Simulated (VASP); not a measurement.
## Which magnetic order does FeGe take?

Is FeGe a ferromagnet or an antiferromagnet at this level? The start is a cell from a database of measured crystal structures.

Method: PBEsol, spin-polarised from a ferromagnetic start; plane waves and PAW (Ge, Fe), in the first sound run; inputs show where later runs differ, in VASP 6.6.1.

The database entry behind the starting cell differs from later determinations by our own check (about 0.2 % short), so it need not match the best structure at ambient conditions.

## 1. The starting structure

The structure is cubic, space group P2_13 (No. 198). Conventional cell: a = 4.689 Å, b = 4.689 Å, c = 4.689 Å, α = 90.00°, β = 90.00°, γ = 90.00°. Nearest to Ge lie 7 Fe at 2.38 to 2.64 Å. Fe has 7 Ge at 2.38 to 2.64 Å nearest. Farther neighbours are not listed.

## 2. Relax in the ferromagnetic state

All later runs share one geometry, relaxed here from a start with parallel moments.

INCAR reads:

```
SYSTEM = FeGe
PREC = Normal
ENCUT = 350
EDIFF = 1E-05
NELM = 120
ISMEAR = 0
SIGMA = 0.05
LREAL = .FALSE.
ALGO = Normal
GGA = PS
NBANDS = 43
ISPIN = 2
MAGMOM = 0 0 0 0 3 3 3 3
LASPH = .TRUE.
LMAXMIX = 4
LORBIT = 11
LWAVE = .FALSE.
LCHARG = .FALSE.
IBRION = 2
NSW = 30
ISIF = 3
EDIFFG = -0.02
POTIM = 0.4
```

POSCAR reads:

```
FeGe
1.0
    4.6890000000      0.0000000000      0.0000000000
    0.0000000000      4.6890000000      0.0000000000
    0.0000000000      0.0000000000      4.6890000000
Ge Fe
4 4
Direct
    0.1580000000      0.3420000000      0.6580000000
    0.3420000000      0.6580000000      0.1580000000
    0.6580000000      0.1580000000      0.3420000000
    0.8420000000      0.8420000000      0.8420000000
    0.8650000000      0.6350000000      0.3650000000
    0.6350000000      0.3650000000      0.8650000000
    0.3650000000      0.8650000000      0.6350000000
    0.1350000000      0.1350000000      0.1350000000
```

KPOINTS reads:

```
Automatic mesh
0
Gamma
4 4 4
0 0 0
```

The projector-augmented-wave data sets are Ge and Fe (PBE family, release 64).

On the command line:

```bash
$ mpirun -np 1 vasp_std
```

The program printed:

```text
[banner, memory and clock lines left out]
running    1 mpi-ranks, on    1 nodes
 distrk:  each k-point on    1 cores,    1 groups
 distr:  one band on    1 cores,    1 groups

 POSCAR found type information on POSCAR GeFe
 POSCAR found :  2 types and       8 ions
|                                                                             |
|               ----> ADVICE to this user running VASP <----                  |
|                                                                             |
|     You enforced a specific xc type in the INCAR file but a different       |
|     [... a line on the potential file left out ...]
|     I HOPE YOU KNOW WHAT YOU ARE DOING!                                     |
|                                                                             |

 LDA part: xc-table for (Slater+PW92), standard interpolation
 POSCAR, INCAR and KPOINTS ok, starting setup
 FFT: planning ... GRIDC
 FFT: planning ... GRID_SOFT
 FFT: planning ... GRID
 WAVECAR not read
 entering main loop
       N       E                     dE             d eps       ncg     rms          rms(c)
DAV:   1     0.281086436629E+03    0.28109E+03   -0.14560E+04  1892   0.882E+02
DAV:   2    -0.402014587073E+02   -0.32129E+03   -0.29826E+03  1901   0.251E+02
DAV:   3    -0.614478272034E+02   -0.21246E+02   -0.19863E+02  2224   0.771E+01
DAV:   4    -0.619788429268E+02   -0.53102E+00   -0.52651E+00  2280   0.121E+01
DAV:   5    -0.619850783146E+02   -0.62354E-02   -0.62326E-02  2218   0.111E+00    0.267E+01
DAV:   6    -0.678912737761E+02   -0.59062E+01   -0.59896E+01  2368   0.999E+01    0.318E+01
DAV:   7    -0.568269934717E+02    0.11064E+02   -0.28487E+01  2228   0.705E+01    0.625E+00
DAV:   8    -0.568738998326E+02   -0.46906E-01   -0.18595E+00  2065   0.527E+00    0.313E+00
DAV:   9    -0.567927325145E+02    0.81167E-01   -0.10960E-01  2573   0.349E+00    0.134E+00
DAV:  10    -0.567789303322E+02    0.13802E-01   -0.13988E-02  2523   0.790E-01    0.409E-01
DAV:  11    -0.567777607683E+02    0.11696E-02   -0.16253E-03  2421   0.330E-01    0.152E-01
DAV:  12    -0.567778019161E+02   -0.41148E-04   -0.24835E-04  2775   0.136E-01    0.944E-02
DAV:  13    -0.567778568351E+02   -0.54919E-04   -0.96009E-05  2572   0.893E-02    0.657E-02
DAV:  14    -0.567779095942E+02   -0.52759E-04   -0.77460E-05  2615   0.914E-02    0.405E-02
DAV:  15    -0.567779208881E+02   -0.11294E-04   -0.41137E-05  1658   0.716E-02    0.125E-02
DAV:  16    -0.567779230757E+02   -0.21876E-05   -0.86362E-06  1039   0.263E-02
   1 F= -.56777923E+02 E0= -.56771797E+02  d E =-.567779E+02  mag=     4.3342
 curvature:   0.00 expect dE= 0.000E+00 dE for cont linesearch  0.000E+00
 trial: gam= 0.00000 g(F)=  0.242E-02 g(S)=  0.477E+00 ort = 0.000E+00 (trialstep = 0.100E+01)
 search vector abs. value=  0.480E+00
 bond charge predicted
       N       E                     dE             d eps       ncg     rms          rms(c)
DAV:   1    -0.598567696672E+02   -0.30788E+01   -0.39673E+01  2106   0.671E+01    0.164E+01
DAV:   2    -0.608864086808E+02   -0.10296E+01   -0.20768E+01  2278   0.659E+01    0.167E+01
DAV:   3    -0.569666622312E+02    0.39197E+01   -0.85530E+00  2158   0.432E+01    0.319E+00
DAV:   4    -0.569118074814E+02    0.54855E-01   -0.52290E-01  2060   0.345E+00    0.170E+00
DAV:   5    -0.568762300082E+02    0.35577E-01   -0.37886E-02  2778   0.229E+00    0.776E-01
DAV:   6    -0.568736878826E+02    0.25421E-02   -0.35299E-03  2050   0.365E-01    0.229E-01
DAV:   7    -0.568733923800E+02    0.29550E-03   -0.85214E-04  2466   0.212E-01    0.527E-02
DAV:   8    -0.568733853294E+02    0.70506E-05   -0.54111E-05  2197   0.634E-02
   2 F= -.56873385E+02 E0= -.56869415E+02  d E =-.954623E-01  mag=     3.9057
[... from here on, the cycles between the ionic steps are left out ...]
   3 F= -.56938055E+02 E0= -.56933280E+02  d E =-.160132E+00  mag=     3.9776
   4 F= -.56938028E+02 E0= -.56933226E+02  d E =-.160105E+00  mag=     3.9829
   5 F= -.56937639E+02 E0= -.56932795E+02  d E =-.159716E+00  mag=     3.9900
   6 F= -.56939201E+02 E0= -.56934395E+02  d E =-.156161E-02  mag=     3.9889
   7 F= -.56940459E+02 E0= -.56935734E+02  d E =-.281977E-02  mag=     3.9864
   8 F= -.56940632E+02 E0= -.56935974E+02  d E =-.173004E-03  mag=     3.9744
   9 F= -.56940780E+02 E0= -.56936093E+02  d E =-.321471E-03  mag=     3.9789
  10 F= -.56940778E+02 E0= -.56936086E+02  d E =-.319430E-03  mag=     3.9801
  11 F= -.56940768E+02 E0= -.56936072E+02  d E =-.309393E-03  mag=     3.9808
  12 F= -.56940784E+02 E0= -.56936091E+02  d E =-.325539E-03  mag=     3.9805
  13 F= -.56940775E+02 E0= -.56936079E+02  d E =-.315963E-03  mag=     3.9804
  14 F= -.56940774E+02 E0= -.56936079E+02  d E =-.314700E-03  mag=     3.9805
  15 F= -.56940615E+02 E0= -.56935861E+02  d E =0.159043E-03  mag=     3.9905
  16 F= -.56940786E+02 E0= -.56936074E+02  d E =-.120356E-04  mag=     3.9833
  17 F= -.56940795E+02 E0= -.56936087E+02  d E =-.219134E-04  mag=     3.9830
  18 F= -.56940791E+02 E0= -.56936078E+02  d E =-.178665E-04  mag=     3.9831
  19 F= -.56940788E+02 E0= -.56936077E+02  d E =-.140427E-04  mag=     3.9831
  20 F= -.56940786E+02 E0= -.56936075E+02  d E =-.124550E-04  mag=     3.9831
 curvature:  -0.01 expect dE=-0.128E-05 dE for cont linesearch -0.970E-07
 ZBRENT: accuracy reached
 trial: gam= 0.00000 g(F)=  0.702E-04 g(S)=  0.112E-03 ort =-0.647E-04 (trialstep = 0.101E+01)
 search vector abs. value=  0.182E-03
 bond charge predicted
       N       E                     dE             d eps       ncg     rms          rms(c)
DAV:   1    -0.569415473218E+02   -0.76127E-03   -0.96865E-03  2174   0.105E+00    0.249E-01
DAV:   2    -0.569420242289E+02   -0.47691E-03   -0.60159E-03  2180   0.111E+00    0.282E-01
DAV:   3    -0.569408481441E+02    0.11761E-02   -0.20259E-03  2220   0.676E-01    0.412E-02
DAV:   4    -0.569408374079E+02    0.10736E-04   -0.99198E-05  1983   0.438E-02    0.268E-02
DAV:   5    -0.569408316511E+02    0.57568E-05   -0.67054E-06   985   0.329E-02
  21 F= -.56940832E+02 E0= -.56936142E+02  d E =-.456342E-04  mag=     3.9790
 trial-energy change:   -0.000046  1 .order   -0.000066   -0.000184    0.000053
 step:   0.7836(harm=  0.7836)  dis= 0.00037  next Energy=   -56.940858 (dE=-0.715E-04)
 reached required accuracy - stopping structural energy minimisation
```

Elapsed: 9.1 min, on 1 MPI rank of Intel Xeon Platinum 8259CL at 2.50GHz (Skylake/Cascade Lake), shared host; peak memory 0.17 GiB.

The logs omit lines about the potential files and the build; timing stands in the text.

OUTCAR, selected parts (step 2):

```text
ion  position               nearest neighbor table
   1  0.158  0.342  0.658-   5 2.38   8 2.44   7 2.44   6 2.44   7 2.64   8 2.64   6 2.64   2 2.90
                             2 2.90   3 2.90   4 2.90   3 2.90   4 2.90
   2  0.342  0.658  0.158-   6 2.38   7 2.44   5 2.44   8 2.44   5 2.64   7 2.64   8 2.64   1 2.90
                             1 2.90   3 2.90   3 2.90   4 2.90   4 2.90
   3  0.658  0.158  0.342-   7 2.38   6 2.44   5 2.44   8 2.44   6 2.64   5 2.64   8 2.64   1 2.90
                             4 2.90   2 2.90   2 2.90   1 2.90   4 2.90
   4  0.842  0.842  0.842-   8 2.38   5 2.44   7 2.44   6 2.44   6 2.64   5 2.64   7 2.64   2 2.90
                             3 2.90   1 2.90   3 2.90   1 2.90   2 2.90
   5  0.865  0.635  0.365-   1 2.38   4 2.44   3 2.44   2 2.44   3 2.64   4 2.64   2 2.64   6 2.87
                             6 2.87   8 2.87   8 2.87   7 2.87   7 2.87
   6  0.635  0.365  0.865-   2 2.38   3 2.44   1 2.44   4 2.44   1 2.64   3 2.64   4 2.64   5 2.87
                             5 2.87   7 2.87   7 2.87   8 2.87   8 2.87
   7  0.365  0.865  0.635-   3 2.38   2 2.44   1 2.44   4 2.44   2 2.64   1 2.64   4 2.64   8 2.87
                             6 2.87   6 2.87   8 2.87   5 2.87   5 2.87
   8  0.135  0.135  0.135-   4 2.38   1 2.44   3 2.44   2 2.44   2 2.64   1 2.64   3 2.64   5 2.87
                             7 2.87   7 2.87   5 2.87   6 2.87   6 2.87

  LATTYP: Found a simple cubic cell.
 ALAT       =     4.6890000000

 Subroutine GETGRP returns: Found 12 space group operations
 (whereof  3 operations were pure point group operations)

The static configuration has the point symmetry C_3 .
 The point group associated with its full space group is T   .

 Found     11 irreducible k-points:

   k-points           NKPTS =     11   k-points in BZ     NKDIM =     11   number of bands    NBANDS=     43

   dimension x,y,z NGX =    24 NGY =   24 NGZ =   24
   dimension x,y,z NGXF=    48 NGYF=   48 NGZF=   48

   ENCUT  =  350.0 eV  25.72 Ry    5.07 a.u.   7.15  7.15  7.15*2*pi/ulx,y,z

   NELECT =      48.0000    total number of electrons

 k-points in reciprocal lattice and weights: Automatic mesh
   0.00000000  0.00000000  0.00000000       0.016
   0.25000000  0.00000000  0.00000000       0.094
   0.50000000  0.00000000  0.00000000       0.047
   0.25000000  0.25000000  0.00000000       0.188
   0.50000000  0.25000000  0.00000000       0.094
  -0.25000000  0.50000000  0.00000000       0.094
   0.50000000  0.50000000  0.00000000       0.047
   0.25000000  0.25000000  0.25000000       0.125
   0.50000000  0.25000000  0.25000000       0.188
   0.50000000  0.50000000  0.25000000       0.094
   0.50000000  0.50000000  0.50000000       0.016

 average (electrostatic) potential at core
       1 -28.9559       2 -28.9559       3 -28.9559       4 -28.9559       5 -41.5112
       6 -41.5112       7 -41.5112       8 -41.5112

 E-fermi :   7.3245

 spin component 1
 k-point     1 :       0.0000    0.0000    0.0000
  band No.  band energies     occupation
    ...
     23       6.5612      1.00000
     24       6.5612      1.00000
     25       7.2022      0.99973
     26       7.2022      0.99973
     27       7.2022      0.99973
     28       9.3814      0.00000
     29       9.3814      0.00000
     30       9.3814      0.00000
     31      10.3270      0.00000
     32      10.3270      0.00000
    ...

 k-point     2 :       0.2500    0.0000    0.0000
  band No.  band energies     occupation
    ...
     22       6.4636      1.00000
     23       6.5996      1.00000
     24       6.7172      1.00000
     25       7.0083      1.00000
     26       7.0565      1.00000
     27       8.1471      0.00000
     28       8.5681      0.00000
     29       8.8425      0.00000
     30       9.1096      0.00000
     31       9.4258      0.00000
    ...

 k-point     3 :       0.5000    0.0000    0.0000
  band No.  band energies     occupation
    ...
     22       6.3398      1.00000
     23       6.6906      1.00000
     24       6.6906      1.00000
     25       6.8726      1.00000
     26       6.8726      1.00000
     27       8.3781      0.00000
     28       8.3781      0.00000
     29       8.4475      0.00000
     30       8.4475      0.00000
     31      11.3329      0.00000
    ...

 k-point     4 :       0.2500    0.2500    0.0000
  band No.  band energies     occupation
    ...
     22       6.2874      1.00000
     23       6.5093      1.00000
     24       6.6829      1.00000
     25       6.8426      1.00000
     26       7.1187      1.00000
     27       8.0354      0.00000
     28       8.5346      0.00000
     29       9.0405      0.00000
     30       9.3343      0.00000
     31       9.6146      0.00000
    ...

 k-point     5 :       0.5000    0.2500    0.0000
  band No.  band energies     occupation
    ...
     22       6.1753      1.00000
     23       6.5362      1.00000
     24       6.5362      1.00000
     25       6.9179      1.00000
     26       6.9179      1.00000
     27       8.1451      0.00000
     28       8.1451      0.00000
     29       9.4507      0.00000
     30       9.4507      0.00000
     31       9.8781      0.00000
    ...

 k-point     6 :      -0.2500    0.5000    0.0000
  band No.  band energies     occupation
    ...
     22       6.1382      1.00000
     23       6.5706      1.00000
     24       6.5706      1.00000
     25       6.9708      1.00000
     26       6.9708      1.00000
     27       8.2210      0.00000
     28       8.2210      0.00000
     29       9.3257      0.00000
     30       9.3257      0.00000
     31       9.9509      0.00000
    ...

  Total        0.0699395      0.0699395      0.0699395     -0.0000000      0.0000000      0.0000000
  in kB        1.1482477      1.1482477      1.1482477     -0.0000000      0.0000000      0.0000000
  external PRESSURE =       1.1482477 kB  Pullay stress =       0.0000000 kB

  energy-cutoff  :      350.00
  volume of cell :       97.59
      direct lattice vectors                 reciprocal lattice vectors
     4.603969238  0.000000000  0.000000000     0.217203884 -0.000000000  0.000000000
     0.000000000  4.603969238 -0.000000000    -0.000000000  0.217203884  0.000000000
    -0.000000000 -0.000000000  4.603969238    -0.000000000  0.000000000  0.217203884

 POSITION                                       TOTAL-FORCE (eV/Angst)
 -----------------------------------------------------------------------------------
      0.72892      1.57306      3.03091        -0.006309      0.006309     -0.006309
      1.57306      3.03091      0.72892         0.006309     -0.006309     -0.006309
      3.03091      0.72892      1.57306        -0.006309     -0.006309      0.006309
      3.87505      3.87505      3.87505         0.006309      0.006309      0.006309
      3.97697      2.92899      1.67498        -0.003833      0.003833     -0.003833
      2.92899      1.67498      3.97697         0.003833     -0.003833     -0.003833
      1.67498      3.97697      2.92899        -0.003833     -0.003833      0.003833
      0.62700      0.62700      0.62700         0.003833      0.003833      0.003833
 -----------------------------------------------------------------------------------
    total drift:                               -0.000000     -0.000000     -0.000000

  FREE ENERGIE OF THE ION-ELECTRON SYSTEM (eV)
  ---------------------------------------------------
  free  energy   TOTEN  =       -56.9408316511 eV

  energy  without entropy=      -56.9314517058  energy(sigma->0) =      -56.93614168

 reached required accuracy - stopping structural energy minimisation

 total charge
# of ion       s       p       d       tot
------------------------------------------
    1        1.118   1.285   0.159   2.561
    2        1.118   1.285   0.159   2.561
    3        1.118   1.285   0.159   2.561
    4        1.118   1.285   0.159   2.561
    5        0.396   0.537   6.507   7.440
    6        0.396   0.537   6.507   7.440
    7        0.396   0.537   6.507   7.440
    8        0.396   0.537   6.507   7.440
--------------------------------------------------
tot          6.052   7.287  26.663  40.002

 magnetization (x)
# of ion       s       p       d       tot
------------------------------------------
    1       -0.011  -0.054  -0.004  -0.069
    2       -0.011  -0.054  -0.004  -0.069
    3       -0.011  -0.054  -0.004  -0.069
    4       -0.011  -0.054  -0.004  -0.069
    5       -0.000  -0.003   1.089   1.085
    6       -0.000  -0.003   1.089   1.085
    7       -0.000  -0.003   1.089   1.085
    8       -0.000  -0.003   1.089   1.085
--------------------------------------------------
tot         -0.047  -0.228   4.341   4.066

[... 6 further parts left out ...]
```

The magnetic state follows from one typed start and may not be the lowest. The k-mesh is coarse for a metal. The PAW data sets were made with PBE, which is usual practice but a small mismatch for other functionals. The data set Ge keeps the semicore shell frozen, which is cheaper and a little less accurate. The run keeps the 12 symmetry operations of its start, so it cannot find a distortion of lower symmetry.

The steps of the relaxation:

```tsv
step	energy less that of the first step (eV)	largest force (eV/Å)	pressure (GPa)	volume (Å³)
1	0.0000	0.1052	-8.93	103.10
2	-0.0955	0.2732	6.87	94.76
3	-0.1601	0.1136	0.09	97.80
4	-0.1601	0.1082	0.05	97.90
5	-0.1597	0.0999	-0.56	98.08
6	-0.1613	0.0681	-0.50	98.01
7	-0.1625	0.0371	-0.32	97.84
8	-0.1627	0.0144	0.44	97.48
9	-0.1629	0.0231	0.15	97.62
10	-0.1629	0.0252	0.11	97.65
11	-0.1628	0.0265	0.05	97.67
12	-0.1629	0.0253	0.52	97.66
13	-0.1629	0.0266	-0.35	97.67
14	-0.1629	0.0257	0.19	97.66
15	-0.1627	0.0079	-0.42	97.86
16	-0.1629	0.0208	-0.15	97.72
17	-0.1629	0.0218	0.39	97.71
18	-0.1629	0.0210	-0.49	97.72
19	-0.1629	0.0217	0.11	97.71
20	-0.1629	0.0213	-0.14	97.71
21	-0.1629	0.0109	0.11	97.59
```

```tsv
conventional cell, symmetrised	before	after	change
a (Å)	4.689	4.604	-1.8 %
b (Å)	4.689	4.604	-1.8 %
c (Å)	4.689	4.604	-1.8 %
volume (Å³/atom)	12.89	12.20	-5.3 %
```

Final coordinates:

```
Ge Fe
1.0
     4.60397    0.00000    0.00000
     0.00000    4.60397    0.00000
     0.00000    0.00000    4.60397
Ge Fe
4 4
Direct
  0.15832 0.34168 0.65832
  0.34168 0.65832 0.15832
  0.65832 0.15832 0.34168
  0.84168 0.84168 0.84168
  0.86381 0.63619 0.36381
  0.63619 0.36381 0.86381
  0.36381 0.86381 0.63619
  0.13619 0.13619 0.13619
```

Numbers from this step:

| Property | Result |
| --- | --- |
| electronic cycles | 103 |
| electrons | 48 |
| free energy (TOTEN) | -56.9408 eV |
| energy at zero smearing | -56.9361 eV |
| Fermi energy | 7.324 eV |
| moment of the cell, from the last line of the log | 3.979 μB |
| metallic | yes |

Spin moment in the PAW sphere by atom:

```tsv
atom	spin moment in the PAW sphere (μB)
Ge1	-0.07
Ge2	-0.07
Ge3	-0.07
Ge4	-0.07
Fe5	1.08
Fe6	1.08
Fe7	1.08
Fe8	1.08
```

The run ended after 21 ionic steps, 0.163 eV below its first step, once forces and stress met EDIFFG = -0.02.

[end of part 1 of 3]

[Lines on the potential files, build, host, timing and source positions are cut from VASP's logs without a mark.]

[Logs are printed without paths, hosts, clocks, repeated set-up lines and the standing remarks that a program may print on its own settings, such as how far it seeks lower states.]

[Hosts, paths, dates, database ids (printed as entryN), source tags and the programs' standing remarks are cut or masked in the printed files.]

[Runs that stopped without an error message from VASP are left out.]

[In band tables of VASP the shares of atoms and orbitals are scaled to a sum of 1 inside the atoms' spheres.]
